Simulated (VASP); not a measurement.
# MgAu (Pm-3m) in VASP: a series of runs

The runs below take MgAu through electric field gradients, with PBEsol.

Program: VASP 6.6.1. These are calculated values, not measurements. Logs are shortened: lines on timing, memory, paths and dates and some standing lists are left out, and cuts for length are marked.

### 1 The crystal as given

The structure is cubic, space group Pm-3m (No. 221). The conventional cell has a = 3.259 Å, b = 3.259 Å, c = 3.259 Å, α = 90.00°, β = 90.00°, γ = 90.00°. Mg (site symmetry m-3m) is surrounded by 8 Au at 2.82 Å. Au (site symmetry m-3m) has 8 Mg at 2.82 Å as nearest neighbours.

### 2 Electric field gradients, PBEsol

INCAR reads:

```
  PREC = Accurate
  ENCUT = 520
  EDIFF = 1E-8
  ISMEAR = -1
  SIGMA = 0.05
  LREAL = F
  LASPH = T
  NELM = 100
  ALGO = Fast
  ISIF = 2
  LWAVE = F
  LCHARG = F
  GGA = PS
  LEFG = T
  NBANDS = 14
```

KPOINTS reads:

```
regular mesh
0
Gamma
  13 13 13
```

POSCAR reads:

```
MgAu
1.0
    3.2590000000      0.0000000000      0.0000000000
    0.0000000000      3.2590000000      0.0000000000
    0.0000000000      0.0000000000      3.2590000000
Mg Au
1 1
Direct
    0.5000000000      0.5000000000      0.5000000000
    0.0000000000      0.0000000000      0.0000000000
```

Potentials or basis: VASP PAW PBE potentials, release 64 (Mg, Au).

Run with:

```
> cat potpaw_PBE.64/Mg/POTCAR potpaw_PBE.64/Au/POTCAR > POTCAR
> mpirun -np 1 vasp_std > vasp.out
```

OUTCAR:

```text
PREC = Accurate
   ENCUT = 520
   EDIFF = 1E-8
   ISMEAR = -1
   LREAL = F
   LASPH = T
   NELM = 100
   ISIF = 2
   GGA = PS

 ion  position               nearest neighbor table
   1  0.500  0.500  0.500-   2 2.82   2 2.82   2 2.82   2 2.82   2 2.82   2 2.82   2 2.82   2 2.82

   2  0.000  0.000  0.000-   1 2.82   1 2.82   1 2.82   1 2.82   1 2.82   1 2.82   1 2.82   1 2.82

  LATTYP: Found a simple cubic cell.
 ALAT       =     3.2590000000

  Lattice vectors:

 A1 = (   3.2590000000,   0.0000000000,   0.0000000000)
 A2 = (   0.0000000000,   3.2590000000,   0.0000000000)
 A3 = (   0.0000000000,   0.0000000000,   3.2590000000)

Analysis of symmetry for initial positions (statically):
=====================================================================
 Subroutine PRICEL returns:
 Original cell was already a primitive cell.

 Routine SETGRP: Setting up the symmetry group for a
 simple cubic supercell.

 Subroutine GETGRP returns: Found 48 space group operations
 (whereof 48 operations were pure point group operations)
 out of a pool of 48 trial point group operations.

The static configuration has the point symmetry O_h .

Analysis of symmetry for dynamics (positions and initial velocities):
=====================================================================
 Subroutine PRICEL returns:
 Original cell was already a primitive cell.

 Routine SETGRP: Setting up the symmetry group for a
 simple cubic supercell.

 Subroutine GETGRP returns: Found 48 space group operations
 (whereof 48 operations were pure point group operations)
 out of a pool of 48 trial point group operations.

The dynamic configuration has the point symmetry O_h .

 Subroutine INISYM returns: Found 48 space group operations
 (whereof 48 operations are pure point group operations),
 and found     1 'primitive' translations

----------------------------------------------------------------------------------------

                                     Primitive cell

  volume of cell :      34.6141

  direct lattice vectors                    reciprocal lattice vectors
     3.259000000  0.000000000  0.000000000     0.306842590  0.000000000  0.000000000
     0.000000000  3.259000000  0.000000000     0.000000000  0.306842590  0.000000000
     0.000000000  0.000000000  3.259000000     0.000000000  0.000000000  0.306842590

  length of vectors
     3.259000000  3.259000000  3.259000000     0.306842590  0.306842590  0.306842590

  position of ions in fractional coordinates (direct lattice)
     0.500000000  0.500000000  0.500000000
     0.000000000  0.000000000  0.000000000

  ion indices of the primitive-cell ions
   primitive index   ion index
                 1           1
                 2           2

----------------------------------------------------------------------------------------

 KPOINTS: regular mesh

Automatic generation of k-mesh.
 Grid dimensions read from file:
 generate k-points for:   13   13   13

 Generating k-lattice:

  Cartesian coordinates                     Fractional coordinates (reciprocal lattice)
     0.023603276  0.000000000  0.000000000     0.076923077  0.000000000  0.000000000
     0.000000000  0.023603276  0.000000000     0.000000000  0.076923077  0.000000000
     0.000000000  0.000000000  0.023603276     0.000000000  0.000000000  0.076923077

  Length of vectors
     0.023603276  0.023603276  0.023603276

  Shift w.r.t. Gamma in fractional coordinates (k-lattice)
     0.000000000  0.000000000  0.000000000

 Subroutine IBZKPT returns following result:
 ===========================================

 Found     84 irreducible k-points:

 Following reciprocal coordinates:
            Coordinates               Weight
  0.000000  0.000000  0.000000      1.000000
  0.076923  0.000000  0.000000      6.000000
  0.153846  0.000000  0.000000      6.000000
  0.230769  0.000000  0.000000      6.000000
  0.307692  0.000000  0.000000      6.000000
  0.384615  0.000000  0.000000      6.000000
[... 16 lines left out ...]
  0.307692  0.307692  0.000000     12.000000
  0.384615  0.307692  0.000000     24.000000
 [... further k-points ...]
   k-points           NKPTS =     84   k-points in BZ     NKDIM =     84   number of bands    NBANDS=     14
   number of dos      NEDOS =    301   number of ions     NIONS =      2
   total plane-waves  NPLWV =  13824
   dimension x,y,z NGX =    24 NGY =   24 NGZ =   24
   dimension x,y,z NGXF=    48 NGYF=   48 NGZF=   48
   ions per type =               1   1
   NGX,Y,Z   is equivalent  to a cutoff of  12.24, 12.24, 12.24 a.u.
   NGXF,Y,Z  is equivalent  to a cutoff of  24.49, 24.49, 24.49 a.u.
 SYSTEM =  unknown system
   PREC   = accura    normal or accurate (medium, high low for compatibility)
   ISTART =      0    job   : 0-new  1-cont  2-samecut
   ICHARG =      2    charge: 1-file 2-atom 10-const
   ISPIN  =      1    spin polarized calculation?
   LNONCOLLINEAR =      F non collinear calculations
   LSORBIT =      F    spin-orbit coupling
   LASPH  =      T    aspherical Exc in radial PAW
   ENCUT  =  520.0 eV  38.22 Ry    6.18 a.u.   6.06  6.06  6.06*2*pi/ulx,y,z
   NELM   =    100;   NELMIN=  2; NELMDL= -5     # of ELM steps
   EDIFF  = 0.1E-07   stopping-criterion for ELM
   LREAL  =      F    real-space projection
   EDIFFG = 0.1E-06   stopping-criterion for IOM
   NSW    =      0    number of steps for IOM
   IBRION =     -1    ionic relax: 0-MD 1-quasi-New 2-CG
   NFREE  =      0    steps in history (QN), initial steepest desc. (CG)
   ISIF   =      2    stress and relaxation
   ISYM   =      2    0-nonsym 1-usesym 2-fastsym
   POTIM  = 0.5000    time-step for ionic-motion
   TEBEG  =    0.0;   TEEND  =   0.0 temperature during run
   PSTRESS=    0.0 pullay stress
   NELECT =      13.0000    total number of electrons
   NUPDOWN=      -1.0000    fix difference up-down
   EMIN   =  10.00;   EMAX   =-10.00  energy-range for DOS
   EFERMI =   0.00;   METHOD = LEGACY
   ISMEAR =    -1;   SIGMA  =   0.05  broadening in eV -4-tet -1-fermi 0-gaus
   EFERMI_NEDOS =   21; number of points for ismear=-14 and -15
   IALGO  =     68    algorithm
   IMIX   =      4    mixing-type and parameters
     AMIX     =   0.40;   BMIX     =  1.00
     AMIX_MAG =   1.60;   BMIX_MAG =  1.00
  volume/ion in A,a.u.               =      17.31       116.79
  Fermi-wavevector in a.u.,A,eV,Ry     =   1.181150  2.232049 18.981685  1.395114
  Thomas-Fermi vector in A             =   2.317429
   LORBIT       =      0    0 simple, 1 ext, 2 COOP (PROOUT), +10 PAW based schemes
   GGA     = PS    functional components
   LHFCALC =     F    Hartree Fock is set to
   AEXX    =    0.0000 exact exchange contribution
   IVDW    =     0    specifies the selected vdW correction
   LEPSILON=     F    determine dielectric tensor
   LRPA    =     F    only Hartree local field effects (RPA)
 non-spin polarized calculation
 RMM-DIIS sequential band-by-band and
  energy-cutoff  :      520.00
  volume of cell :       34.61
 maximum number of plane-waves:       947
   NGX = 13   NGY = 13   NGZ = 13

 number of electron      12.9999996 magnetization

 Free energy of the ion-electron system (eV)
  ---------------------------------------------------
  ext. energy  EPLUGINS =         0.00000000
  ---------------------------------------------------
  free energy    TOTEN  =        -6.85652384 eV

  energy without entropy =       -6.85094680  energy(sigma->0) =       -6.85373532

 E-fermi :   6.7242     XC(G=0): -11.1225

 val. band max:        6.6715964862   @ k =   0.4615   0.3077   0.3077
 cond. band min:       6.7415635051   @ k =   0.3077   0.0769   0.0000
 fundamental gap:      0.0699670189
 Fermi energy:         6.7241528446

 k-point     1 :       0.0000    0.0000    0.0000
  band No.  band energies     occupation
      1      -2.4173      2.00000
      2       0.9290      2.00000
      3       0.9290      2.00000
      4       2.7037      2.00000
      5       2.7037      2.00000
      6       2.7037      2.00000
      7      12.1520      0.00000
      8      12.1520      0.00000
      9      12.1520      0.00000
     10      15.6628      0.00000
     11      15.6628      0.00000
     12      16.9619      0.00000
     13      24.2056      0.00000
     14      24.2056      0.00000
[... 375 lines left out ...]
 k-point    24 :       0.3846    0.3077    0.0000
  band No.  band energies     occupation
      1       0.4164      2.00000
      2       0.9573      2.00000
      3       2.1546      2.00000
      4       2.2116      2.00000
      5       2.3043      2.00000
      6       2.9000      2.00000
      7       6.3657      1.99846
      8       8.8973      0.00000
      9      12.7700      0.00000
     10      16.7524      0.00000
     11      17.6619      0.00000
     12      19.3994      0.00000
     13      19.9124      0.00000
     14      22.2157      0.00000

 [... further k-points ...]
[... 5 lines left out ...]
  --------------------------------------------------------------------------------------
  -------------------------------------------------------------------------------------
  Total       -0.0828040     -0.0828040     -0.0828040     -0.0000000     -0.0000000      0.0000000
  in kB       -3.8327353     -3.8327353     -3.8327353     -0.0000000     -0.0000000      0.0000000
  external PRESSURE =      -3.8327353 kB  Pullay stress =       0.0000000 kB

 VOLUME and BASIS-vectors are now :
 -----------------------------------------------------------------------------
  energy-cutoff  :      520.00
  volume of cell :       34.61
      direct lattice vectors                 reciprocal lattice vectors
     3.259000000  0.000000000  0.000000000     0.306842590  0.000000000  0.000000000
     0.000000000  3.259000000  0.000000000     0.000000000  0.306842590  0.000000000
     0.000000000  0.000000000  3.259000000     0.000000000  0.000000000  0.306842590

 POSITION                                       TOTAL-FORCE (eV/Angst)
 -----------------------------------------------------------------------------------
      1.62950      1.62950      1.62950         0.000000      0.000000      0.000000
      0.00000      0.00000      0.00000         0.000000      0.000000      0.000000
 -----------------------------------------------------------------------------------
    total drift:                                0.000000      0.000000      0.000000

  FREE ENERGIE OF THE ION-ELECTRON SYSTEM (eV)
  ---------------------------------------------------
  free  energy   TOTEN  =        -6.8565238391 eV

  energy  without entropy=       -6.8509468046  energy(sigma->0) =       -6.85373532

 Electric field gradients (V/A^2)
---------------------------------------------------------------------
 ion       V_xx      V_yy      V_zz      V_xy      V_xz      V_yz
---------------------------------------------------------------------
   1       0.000    -0.000    -0.000     0.000    -0.000     0.000
   2      -0.000    -0.000    -0.000     0.000    -0.000    -0.000
---------------------------------------------------------------------

 Electric field gradients after diagonalization (V/A^2)
 (convention: |V_zz| > |V_xx| > |V_yy|)
----------------------------------------------------------------------
 ion       V_xx      V_yy      V_zz     asymmetry (V_yy - V_xx)/ V_zz
----------------------------------------------------------------------
   1       0.000    -0.000    -0.000       0.848
   2      -0.000    -0.000    -0.000      -0.180
----------------------------------------------------------------------

           NMR quadrupolar parameters

 Cq : quadrupolar parameter    Cq=e*Q*V_zz/h
 eta: asymmetry parameters     (V_yy - V_xx)/ V_zz
 Q  : nuclear electric quadrupole moment in mb (millibarn)
----------------------------------------------------------------------
 ion       Cq(MHz)       eta       Q (mb)
----------------------------------------------------------------------
   1      -0.000       0.848       1.000
   2      -0.000      -0.180       1.000
----------------------------------------------------------------------
```

It took 14 s on 1 thread of Intel Xeon 6975P-C (Granite Rapids), shared host; peak memory 0.17 GiB.

Results:

```
Free energy            : -6.8565 eV
Pressure               : -0.4 GPa
Band gap on the k mesh : none (metal or under the smearing width)
```

Electric field gradients, principal values (V/Å²):
```
atom    Vxx    Vyy    Vzz
1 Mg  0.000  0.000  0.000
2 Au  0.000  0.000  0.000
```

Caveat: the PAW data sets were made with another functional, which shifts forces and pressure a little.

### 3 Electric field gradients, PBEsol (functional pbesol, volume scaled by 0.96, PAW files)

INCAR reads:

```
SYSTEM = MgAu
PREC = Accurate
ENCUT = 520
EDIFF = 1E-8
ISMEAR = -1
SIGMA = 0.05
LREAL = .FALSE.
LASPH = .TRUE.
NELM = 100
ALGO = Fast
ISIF = 2
LWAVE = .FALSE.
LCHARG = .FALSE.
GGA = PS
LEFG = .TRUE.
NBANDS = 14
```

KPOINTS reads:

```
Automatic mesh
0
G
  13 13 13
  0 0 0
```

POSCAR reads:

```
MgAu
1.0
    3.2149540601      0.0000000000      0.0000000000
    0.0000000000      3.2149540601      0.0000000000
    0.0000000000      0.0000000000      3.2149540601
Mg Au
1 1
Direct
    0.5000000000      0.5000000000      0.5000000000
    0.0000000000      0.0000000000      0.0000000000
```

Potentials or basis: VASP PAW PBE potentials, release 64 (Mg, Au).

Run with:

```
> cat potpaw_PBE.64/Mg/POTCAR potpaw_PBE.64/Au/POTCAR > POTCAR
> mpirun -np 1 vasp_std > vasp.out
```

OUTCAR:

```text
SYSTEM = MgAu
   PREC = Accurate
   ENCUT = 520
   EDIFF = 1E-8
   ISMEAR = -1
   LREAL = .FALSE.
   LASPH = .TRUE.
   NELM = 100
   ISIF = 2
   GGA = PS

 ion  position               nearest neighbor table
   1  0.500  0.500  0.500-   2 2.78   2 2.78   2 2.78   2 2.78   2 2.78   2 2.78   2 2.78   2 2.78

   2  0.000  0.000  0.000-   1 2.78   1 2.78   1 2.78   1 2.78   1 2.78   1 2.78   1 2.78   1 2.78

  LATTYP: Found a simple cubic cell.
 ALAT       =     3.2149540601

  Lattice vectors:

 A1 = (   3.2149540601,   0.0000000000,   0.0000000000)
 A2 = (   0.0000000000,   3.2149540601,   0.0000000000)
 A3 = (   0.0000000000,   0.0000000000,   3.2149540601)

Analysis of symmetry for initial positions (statically):
=====================================================================
 Subroutine PRICEL returns:
 Original cell was already a primitive cell.

 Routine SETGRP: Setting up the symmetry group for a
 simple cubic supercell.

 Subroutine GETGRP returns: Found 48 space group operations
[... 599 lines left out ...]
     3.214954060  0.000000000  0.000000000     0.311046435  0.000000000  0.000000000
     0.000000000  3.214954060  0.000000000     0.000000000  0.311046435  0.000000000
     0.000000000  0.000000000  3.214954060     0.000000000  0.000000000  0.311046435

 POSITION                                       TOTAL-FORCE (eV/Angst)
 -----------------------------------------------------------------------------------
      1.60748      1.60748      1.60748         0.000000      0.000000      0.000000
      0.00000      0.00000      0.00000         0.000000      0.000000      0.000000
 -----------------------------------------------------------------------------------
    total drift:                               -0.000000      0.000000      0.000000

  FREE ENERGIE OF THE ION-ELECTRON SYSTEM (eV)
  ---------------------------------------------------
  free  energy   TOTEN  =        -6.8421510961 eV

  energy  without entropy=       -6.8369296657  energy(sigma->0) =       -6.83954038

 Electric field gradients (V/A^2)
---------------------------------------------------------------------
 ion       V_xx      V_yy      V_zz      V_xy      V_xz      V_yz
---------------------------------------------------------------------
   1      -0.000    -0.000    -0.000    -0.000     0.000     0.000
   2       0.000    -0.000    -0.000     0.000     0.000    -0.000
---------------------------------------------------------------------

 Electric field gradients after diagonalization (V/A^2)
 (convention: |V_zz| > |V_xx| > |V_yy|)
----------------------------------------------------------------------
 ion       V_xx      V_yy      V_zz     asymmetry (V_yy - V_xx)/ V_zz
----------------------------------------------------------------------
   1      -0.000    -0.000    -0.000      -0.366
   2      -0.000     0.000    -0.000      -0.333
----------------------------------------------------------------------

           NMR quadrupolar parameters

 Cq : quadrupolar parameter    Cq=e*Q*V_zz/h
 eta: asymmetry parameters     (V_yy - V_xx)/ V_zz
 Q  : nuclear electric quadrupole moment in mb (millibarn)
----------------------------------------------------------------------
 ion       Cq(MHz)       eta       Q (mb)
----------------------------------------------------------------------
   1      -0.000      -0.366       1.000
   2      -0.000      -0.333       1.000
----------------------------------------------------------------------
```

stdout:

```text
POSCAR found type information on POSCAR MgAu
 POSCAR found :  2 types and       2 ions
 scaLAPACK will be used
 -----------------------------------------------------------------------------
|                                                                             |
|                                                                             |
|     You enforced a specific xc type in the INCAR file but a different       |
|     I HOPE YOU KNOW WHAT YOU ARE DOING!                                     |
|                                                                             |
 -----------------------------------------------------------------------------

 LDA part: xc-table for (Slater+PW92), standard interpolation
 POSCAR, INCAR and KPOINTS ok, starting setup
 FFT: planning ... GRIDC
 FFT: planning ... GRID_SOFT
 FFT: planning ... GRID
 WAVECAR not read
 entering main loop
ion   1

ion   2
```

It took 14 s on 1 thread of Intel Xeon 6975P-C (Granite Rapids), shared host; peak memory 0.16 GiB.

What came out:

* Free energy: -6.8422 eV
* Pressure: 3.7 GPa
* Band gap on the k mesh: none (metal or under the smearing width)

Electric field gradients, principal values (V/Å²):
| atom | Vxx | Vyy | Vzz |
| --- | --- | --- | --- |
| 1 Mg | 0.000 | 0.000 | 0.000 |
| 2 Au | 0.000 | 0.000 | 0.000 |

Caveat: the PAW data sets were made with another functional, which shifts forces and pressure a little. Spin-orbit coupling is left out, which matters for the levels of Au.
